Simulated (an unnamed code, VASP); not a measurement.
# ZrSe2 in two plane-wave programs, part 2 of 2

Aim: how closely do two programs agree when they are given the same cell, functional and k mesh? The cell is taken from a series of runs on this material, whose earlier steps may have relaxed, scaled, displaced or heated it; both programs get it as it stands.

VASP 6.6.1 and the unnamed code.

So far: Set-up; VASP: zone-centre phonons, PBEsol.

### 3. The unnamed code: zone-centre phonons, PBEsol

Level of this step: the unnamed code beside VASP: Kohn-Sham DFT, plane waves, PBEsol (unnamed code).

The unnamed code runs on its default PAW (the set named soft_2) files.

The same cell, functional, mesh and smearing now go to the unnamed code.

The input, input.yaml:

```yaml
crystal:
  lattice:
    - [3.7292439889, 0.0, 0.0]
    - [-1.8646219944, 3.2296200313, 0.0]
    - [0.0, 0.0, 6.139606515]
  atoms:
    - { symbol: Zr, position: [0.0, 0.0, 0.0] }
    - { symbol: Se, position: [0.3333333333, 0.6666666667, 0.2585630413] }
    - { symbol: Se, position: [0.6666666667, 0.3333333333, 0.7414369587] }
kpoints:
  mp_grid: { grid: [12, 12, 6] }
hamiltonian:
  xc: pbesol
scf:
  occupations: { method: gaussian, width: 0.02 }
output:
  eigenvalues: true
phonons:
  method: dfpt
basis:
  ecutwfc: 340
```

Run with:

```bash
> dft run input.yaml --threads 4 --pin off --max-ram 14336MiB --backend cpu --events-out ev --progress --plain --runs-dir out
```

Numbers of over 12 decimals in the logs are rounded to 6 here.

Output:

```text
Warning: basis.ecutwfc = 340 eV is below the records' recommended 420 eV, and the density's cutoff is lower with it unless basis.ecutrho_ratio is high enough to keep the records' density cutoff: compare with a run at a higher cutoff
Engine: dft, aarch64-unknown-linux-gnu
Pseudopotentials: kind: paw
Pseudopotential: Zr, paw, valence charge 12, recommended cutoff 420 eV (normal), Zr.paw
Pseudopotential: Se, paw, valence charge 16, recommended cutoff 420 eV (normal), Se.paw
Functional definition: PBEsol
  exchange = pbesol_x
  correlation = pbesol_c
Crystal: 3 atoms, lattice volume = 73.946 Å³
Basis set: ecut = 340 eV, 1099 PW (Γ), exchange–correlation on 48×48×80 points (8 copies of the dense FFT grid, shifted against one another)
Bands: 27, of which v1, the nominal top of the filled ones, is band 22 counted from 1 (21 counted from 0)
Symmetry: 12 space group operations
k-points: 242 of 864 (irreducible under 2 space group operations, time reversal used)
Non-local potential: Zr, projectors of the file, l = 0: 3, l = 1: 2, l = 2: 2, l = 3: 2
Non-local potential: Se, projectors of the file, l = 0: 2, l = 1: 2, l = 2: 3, l = 3: 1
PAW form: soft (Blöchl's): semilocal exchange-correlation on the pseudo side does not see the compensation charge
PAW frozen core: Zr, regenerated for the run's functional, and the local potential with it (the file was generated under x = pbe(κ = 0.804, μ = 0.219515), c = pbe(β = 0.066725))
PAW frozen core: Se, regenerated for the run's functional, and the local potential with it (the file was generated under x = pbe(κ = 0.804, μ = 0.219515), c = pbe(β = 0.066725))
PAW one-centre angular grid: Zr, 590 points (default); XC on 64 Gauss nodes
PAW one-centre angular grid: Se, 590 points (default); XC on 64 Gauss nodes
Initial density: superposition of atomic densities (neutral atoms: chi_scale 0, normalization atom), corrected by the library's trained network
Initial wavefunctions: pseudopotential atomic-orbital guess
Functional: x = pbesol(κ = 0.804, μ = 0.123457), c = pbesol(β = 0.046)
SCF iter   1: F=—  HF=-14981.077320 eV  |F-HF|=—  |Δ(HF+E_count)|=         —  Δρ=2.36e-3  dr2=4.58e-3  ethr=1.77e-3  ⟨swp⟩=6.2  Hψ=23976  notcnv=0
preconditioner: auto → Resta (q_TF=auto, 2.502 Å⁻¹)  ε∞=5.7  [insulator: Δε(μ)=0.071 eV  Ē_g=8.001 eV  σ=0.020 eV  W_gap=0.99  n_scr=22 (ndim 8)  ℏωp=17.3 eV  f_vac=0.041  D(μ)=0.01/eV (n_scr^D=0)  ε∞_Penn≈5.7]
SCF iter   2: F=—  HF=-14981.076042 eV  |F-HF|=—  |Δ(HF+E_count)|=   1.28e-3  Δρ=1.28e-3  dr2=1.03e-3  ethr=1.04e-5  ⟨swp⟩=2.1  Hψ=14490  notcnv=0  defer=240
SCF iter   3: F=—  HF=-14981.076106 eV  |F-HF|=—  |Δ(HF+E_count)|=   6.40e-5  Δρ=6.01e-4  dr2=2.78e-4  ethr=2.34e-6  ⟨swp⟩=1.9  Hψ=7142  notcnv=0  defer=240
SCF iter   4: F=—  HF=-14981.076163 eV  |F-HF|=—  |Δ(HF+E_count)|=   5.70e-5  Δρ=1.11e-4  dr2=2.00e-5  ethr=6.32e-7  ⟨swp⟩=2.0  Hψ=8230  notcnv=0  defer=240
SCF iter   5: F=—  HF=-14981.076169 eV  |F-HF|=—  |Δ(HF+E_count)|=   6.05e-6  Δρ=4.45e-5  dr2=1.55e-6  ethr=4.54e-8  ⟨swp⟩=2.0  Hψ=7748  notcnv=0  defer=240
SCF iter   6: F=—  HF=-14981.076171 eV  |F-HF|=—  |Δ(HF+E_count)|=   1.94e-6  Δρ=1.25e-5  dr2=1.58e-7  ethr=3.53e-9  ⟨swp⟩=2.2  Hψ=10775  notcnv=0  defer=240
SCF iter   7: F=—  HF=-14981.076171 eV  |F-HF|=—  |Δ(HF+E_count)|=   2.52e-7  Δρ=2.55e-6  dr2=8.13e-9  ethr=3.60e-10  ⟨swp⟩=2.0  Hψ=8230  notcnv=0  defer=240
SCF iter   8: F=—  HF=-14981.076171 eV  |F-HF|=—  |Δ(HF+E_count)|=   9.73e-9  Δρ=7.79e-7  dr2=8.47e-10  ethr=1.85e-11  ⟨swp⟩=2.5  Hψ=10351  notcnv=0  defer=240
SCF iter   9: F=—  HF=-14981.076171 eV  |F-HF|=—  |Δ(HF+E_count)|=  6.11e-10  Δρ=1.98e-7  dr2=3.55e-11  ethr=1.92e-12  ⟨swp⟩=2.1  Hψ=8547  notcnv=0  defer=240
SCF iter  10: F=-14981.076171 eV  HF=-14981.076171 eV  |F-HF|=0.00e0  |Δ(HF+E_count)|=  2.55e-11  Δρ=3.23e-8  dr2=8.92e-13  ethr=1.00e-12  ⟨swp⟩=8.1  Hψ=29571  notcnv=0
SCF 1 converged in 10 iterations: F = -14981.076171 eV  dr2 = 8.92e-13
  greatest PAW one-centre occupation: 1.000 electrons in one spin orbital (limit 2), on the Se atom at site 2 (counted from 0), in its partial waves of l = 2
DFPT response loops at Γ: preconditioner auto → Kerker (q_TF=auto, 2.502 Å⁻¹) (partly filled bands, converged f_vac=0.038); β = 1.00, the filter's whole step (`scf.mixing.beta` (0.50) is not read by the response loops under this deck's `scf.mixing.preconditioner`; to damp them name `kerker` or `kerker_dos`, under which they read `scf.mixing.beta`, and type it under 1.00, their step now; both keys bind the ground state too); Broyden in place of MSR1
SCF converged after 10 iterations
Free energy (F): -14981.076171 eV
Harris-Foulkes:  -14981.076171 eV  (|F-HF|=0.00e0)
Internal energy: -14981.076171 eV  (E = F + TS)
E sigma→0 (E₀):  -14981.076171 eV
Entropy (-TS):   -0.000000 eV (-0.000 meV/atom)
Fermi energy:    9.354553 eV
--- Per-component energies (eV) ---
  E_band       = -876.539373
  E_kinetic    = 570.974363
  E_local      = -5704.951498  (includes V_loc(G=0)·N_el)
  E_nonlocal   = -1105.736848
  E_hartree    = 2697.946220
  E_xc         = -368.306346
  E_vxc        = -388.020586  (∫ρ·V_xc dr)
  E_paw        = -6634.882153  (= ΣΔE_a)
  E_vpaw       = 355.300988  (= ΣTr[D̂ρ^β])
  E_aug_tail   = 0.001768  (compensation charges beyond the density's cutoff)
  E_ewald      = -4438.304299
  E_core_change = 2.182621  (= ΣΔE_core)
  E_smearing   = -0.000000  (= −TS)
  E_closure    = -0.000000  (closes the sum)
  Σ components = -14981.076171   (vs F -14981.076171, Δ=0.00e0)
--- Band table (eV; the first three rows and the last of 242) ---
  k-point 0: bands = [... 18 lower, 6.6327, 9.2789, 9.3109, 9.3109, 10.3268, 10.3268, 10.6249, 13.5111, ... 1 higher]
  k-point 1: bands = [... 18 lower, 6.6474, 8.6418, 9.2561, 9.2561, 10.3188, 10.3188, 10.8862, 13.6257, ... 1 higher]
  k-point 2: bands = [... 18 lower, 6.6778, 7.5706, 9.1495, 9.1495, 10.3021, 10.3021, 11.0950, 13.8642, ... 1 higher]
  k-point 241: bands = [... 18 lower, 6.6298, 6.6714, 7.1629, 7.5725, 10.8242, 10.9826, 12.1412, 13.4707, ... 1 higher]
--- Phonons (Γ-DFPT): 4 representative perturbations + reference, on 242 of 864 k-points (Σ response iterations 12) ---
  k mesh reduced under 2 symmetry operations, with k and −k counted as one. Each operation leaves every solved perturbation unchanged. A smaller set is not used because it would not reduce the number of displacements times k-points to solve
  ASR residual: 3.440e-5 → 0.000e0 eV/Å²; symmetrization residual: 1.491e-5 eV/Å²
  ASR residual per site (eV/Å²): 3.44e-5 4.89e-6 4.89e-6
  Γ frequencies (cm⁻¹): 0.00 0.00 0.00 107.11 107.11 144.16 144.16 189.88 246.78
  non-analytic LO–TO correction: not included (Born effective charges unavailable; polar crystals: no LO–TO splitting at Γ)
```

Run time: 35 s. Hardware: 4 threads of Arm Neoverse V2, shared host; peak memory 1.4 GiB.

### 4. Side by side

Known differences besides the potentials themselves: the data sets hold 44 valence electrons in the unnamed code (on its default PAW (the set named soft_2) files) and 24 in VASP; the cutoff is 340 eV in the unnamed code and 500 eV in VASP; the unnamed code makes its cores anew for this functional, VASP keeps those of its PBE data sets; the unnamed code's log warns that its cutoff lies below the recommended one. Total energies have different zeros and are not compared.

Compared:

| quantity | unnamed code | VASP | difference |
| --- | --- | --- | --- |
| optical mode 1 to 2 (cm⁻¹) | 107.1 | 109.6 | -2.23 % |
| optical mode 3 to 4 (cm⁻¹) | 144.2 | 144.6 | -0.32 % |
| optical mode 5 (cm⁻¹) | 189.9 | 190.3 | -0.21 % |
| optical mode 6 (cm⁻¹) | 246.8 | 247.6 | -0.32 % |

Modes are paired by rising frequency, not by their patterns, so a pair may set unlike modes beside each other; they are those without the splitting of longitudinal modes.

### 5. Results

```
r.m.s. difference of the optical zone-centre modes, each program's sorted by frequency (zone-centre phonons, PBEsol) : 1.5 cm⁻¹
difference in optical mode 1 to 2 (zone-centre phonons, PBEsol)                                                      : -2.2 %
```

In words: The r.m.s. difference of the optical zone-centre modes, each program's sorted by frequency is 1.5 cm⁻¹ (zone-centre phonons, PBEsol). The data sets hold unlike numbers of valence electrons (44 in the unnamed code and 24 in VASP), so part of the differences may come from the potentials. Among the rows given in per cent, the largest difference of the zone-centre phonons, PBEsol pair is in optical mode 1 to 2, -2.2 %. How closely two codes agree says nothing of how well the functional describes the real material.

[Lines on the potential files, build, host, timing and source positions are cut from VASP's logs without a mark.]

[Logs are printed without paths, hosts, clocks, repeated set-up lines and the standing remarks that a program may print on its own settings, such as how far it seeks lower states.]

[Hosts, paths, dates, database ids (printed as entryN), source tags and the programs' standing remarks are cut or masked in the printed files.]

[VASP runs that did not converge can be left out without a line of their own.]
